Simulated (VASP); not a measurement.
# ScIr (Pm-3m) in VASP: notebook, part 2 of 2

VASP 6.6.1. The steps go on from the part before.

## (3) Single point, PBEsol

This run uses another cell than the first one, of 16.48 Å³/atom.

Input file INCAR:

```
SYSTEM = ScIr
PREC = Accurate
ENCUT = 500
EDIFF = 1E-6
ISMEAR = 1
SIGMA = 0.1
LREAL = .FALSE.
LASPH = .TRUE.
NELM = 120
ALGO = Normal
ISIF = 2
LWAVE = .FALSE.
LCHARG = .TRUE.
GGA = PS
LELF = .TRUE.
LVHAR = .TRUE.
NBANDS = 17
GGA_COMPAT = .FALSE.
```

Input file KPOINTS:

```
regular mesh
0
G
  7 7 7
  0 0 0
```

Input file POSCAR:

```
ScIr
1.0
    3.2060000000      0.0000000000      0.0000000000
    0.0000000000      3.2060000000      0.0000000000
    0.0000000000      0.0000000000      3.2060000000
Sc Ir
1 1
Direct
    0.5000000000      0.5000000000      0.5000000000
    0.0000000000      0.0000000000      0.0000000000
```

Potentials or basis: VASP PAW PBE potentials, release 64 (Sc_sv, Ir).

Command:

```
> cat potpaw_PBE.64/Sc_sv/POTCAR potpaw_PBE.64/Ir/POTCAR > POTCAR
> mpirun -np 1 vasp_std > vasp.out
```

OUTCAR:

```text
SYSTEM = ScIr
   PREC = Accurate
   ENCUT = 500
   EDIFF = 1E-6
   ISMEAR = 1
   LREAL = .FALSE.
   LASPH = .TRUE.
   NELM = 120
   ISIF = 2
   GGA = PS

 ion  position               nearest neighbor table
   1  0.500  0.500  0.500-   2 2.78   2 2.78   2 2.78   2 2.78   2 2.78   2 2.78   2 2.78   2 2.78

   2  0.000  0.000  0.000-   1 2.78   1 2.78   1 2.78   1 2.78   1 2.78   1 2.78   1 2.78   1 2.78

  LATTYP: Found a simple cubic cell.
 ALAT       =     3.2060000000

  Lattice vectors:

 A1 = (   3.2060000000,   0.0000000000,   0.0000000000)
 A2 = (   0.0000000000,   3.2060000000,   0.0000000000)
 A3 = (   0.0000000000,   0.0000000000,   3.2060000000)

Analysis of symmetry for initial positions (statically):
=====================================================================
 Subroutine PRICEL returns:
 Original cell was already a primitive cell.

 Routine SETGRP: Setting up the symmetry group for a
 simple cubic supercell.

 Subroutine GETGRP returns: Found 48 space group operations
 (whereof 48 operations were pure point group operations)
 out of a pool of 48 trial point group operations.

The static configuration has the point symmetry O_h .

Analysis of symmetry for dynamics (positions and initial velocities):
[... 154 lines left out ...]

 E-fermi :   6.7339     XC(G=0): -12.4834

 val. band max:        6.6497972168   @ k =   0.4286   0.4286   0.0000
 cond. band min:       7.4396209356   @ k =   0.4286   0.0000   0.0000
 fundamental gap:      0.7898237188
 Fermi energy:         6.7339105758

 k-point     1 :       0.0000    0.0000    0.0000
  band No.  band energies     occupation
      1     -41.8134      2.00000
      2     -20.4374      2.00000
      3     -20.4374      2.00000
      4     -20.4374      2.00000
      5      -0.8224      2.00000
      6       2.2361      2.00000
[... 377 lines left out ...]
      4     -20.6597      2.00000
      5       3.4076      2.00000
      6       3.5873      2.00000
[... 9 lines left out ...]
     16      15.3237      0.00000
     17      16.4942      0.00000

------------------------ aborting loop because EDIFF is reached ----------------------------------------

  FORCE on cell =-STRESS in cart. coord.  units (eV):
  Direction    XX          YY          ZZ          XY          YZ          ZX
  --------------------------------------------------------------------------------------
  -------------------------------------------------------------------------------------
  Total       -0.5362048     -0.5362048     -0.5362048     -0.0000000     -0.0000000     -0.0000000
  in kB      -26.0705805    -26.0705805    -26.0705805     -0.0000000     -0.0000000     -0.0000000
  external PRESSURE =     -26.0705805 kB  Pullay stress =       0.0000000 kB

 VOLUME and BASIS-vectors are now :
 -----------------------------------------------------------------------------
  energy-cutoff  :      500.00
  volume of cell :       32.95
      direct lattice vectors                 reciprocal lattice vectors
     3.206000000  0.000000000  0.000000000     0.311915159  0.000000000  0.000000000
     0.000000000  3.206000000  0.000000000     0.000000000  0.311915159  0.000000000
     0.000000000  0.000000000  3.206000000     0.000000000  0.000000000  0.311915159

 POSITION                                       TOTAL-FORCE (eV/Angst)
 -----------------------------------------------------------------------------------
      1.60300      1.60300      1.60300         0.000000      0.000000      0.000000
      0.00000      0.00000      0.00000         0.000000      0.000000      0.000000
 -----------------------------------------------------------------------------------
    total drift:                                0.000000      0.000000     -0.000000

  FREE ENERGIE OF THE ION-ELECTRON SYSTEM (eV)
  ---------------------------------------------------
  free  energy   TOTEN  =       -18.5256408191 eV

  energy  without entropy=      -18.5258463678  energy(sigma->0) =      -18.52570934
```

stdout:

```text
POSCAR found type information on POSCAR ScIr
 POSCAR found :  2 types and       2 ions
 scaLAPACK will be used
 -----------------------------------------------------------------------------
|                                                                             |
|                                                                             |
|     You enforced a specific xc type in the INCAR file but a different       |
|     I HOPE YOU KNOW WHAT YOU ARE DOING!                                     |
|                                                                             |
 -----------------------------------------------------------------------------

 LDA part: xc-table for (Slater+PW92), standard interpolation
 POSCAR, INCAR and KPOINTS ok, starting setup
 FFT: planning ... GRIDC
 FFT: planning ... GRID_SOFT
 FFT: planning ... GRID
 WAVECAR not read
 entering main loop
```

It took 9.9 s on 1 thread of AMD EPYC 7R13 (Zen 3), shared host; peak memory 0.12 GiB.

What came out:

- Free energy: -18.5256 eV
- Pressure: -2.6 GPa
- Band gap on the k mesh: 0.79 eV (least direct gap 1.52 eV)

Caveat: the PAW data sets were made with another functional, which shifts forces and pressure a little; spin-orbit coupling is left out, which moves the levels of the heavy elements; an odd mesh through Γ misses points on the zone boundary, where band edges can lie.

## (4) Single point, PBEsol

This run uses another cell than the first one, of 16.81 Å³/atom.

Input file INCAR:

```
PREC = Accurate ; ENCUT = 500
EDIFF = 1E-6 ; ISMEAR = 1
SIGMA = 0.1 ; LREAL = F
LASPH = T ; NELM = 120
ALGO = Normal ; ISIF = 2
LWAVE = F ; LCHARG = F
GGA = PS ; NBANDS = 17
GGA_COMPAT = F
```

Input file KPOINTS:

```
regular mesh
0
Gamma
  7 7 7
```

Input file POSCAR:

```
ScIr
1.0
    3.2272324068      0.0000000000      0.0000000000
    0.0000000000      3.2272324068      0.0000000000
    0.0000000000      0.0000000000      3.2272324068
Sc Ir
1 1
Direct
    0.5000000000      0.5000000000      0.5000000000
    0.0000000000      0.0000000000      0.0000000000
```

Command:

```
> cat potpaw_PBE.64/Sc_sv/POTCAR potpaw_PBE.64/Ir/POTCAR > POTCAR
> mpirun -np 1 vasp_std > vasp.out
```

Run time: 7.6 s. Hardware: 1 thread of AMD EPYC 7R13 (Zen 3), shared host; peak memory 0.11 GiB.

Results (log left out):

```
Free energy            : -18.5084 eV
Pressure               : -5.9 GPa
Band gap on the k mesh : 0.84 eV (least direct gap 1.53 eV)
```

Levels at points of the mesh, in eV from the valence-band top:
| k point | band 8 | band 9 | band 10 | band 11 | band 12 | band 13 |
| --- | --- | --- | --- | --- | --- | --- |
| (0.00, 0.00, 0.00) | -1.24 | -1.24 | -1.24 | 2.75 | 2.75 | 4.79 |

Caveat: the cell stands under tension; the PAW data sets were made with another functional, which shifts forces and pressure a little; spin-orbit coupling is left out, which moves the levels of the heavy elements; an odd mesh through Γ misses points on the zone boundary, where band edges can lie.

## (5) The runs side by side

```tsv
cell	gap on the mesh (eV)	pressure (GPa)
a = 3.184 Å, 2 atoms	0.74	1.1
a = 3.206 Å, 2 atoms	0.79	-2.6
a = 3.227 Å, 2 atoms	0.84	-5.9
```

Alike in all rows: task single point; level PBEsol; potentials or basis VASP PAW PBE potentials, release 64 (Sc_sv, Ir); no spin polarisation; k mesh 7 × 7 × 7; cutoff (eV) 500; smearing methfessel-paxton 0.1 eV.

Caveats: the PAW data sets were made with another functional, which shifts forces and pressure a little; spin-orbit coupling is left out, which moves the levels of the heavy elements; an odd mesh through Γ misses points on the zone boundary, where band edges can lie; the cell stands under tension (at least some runs).

Absolute energies hang on the potentials; compare differences alone.
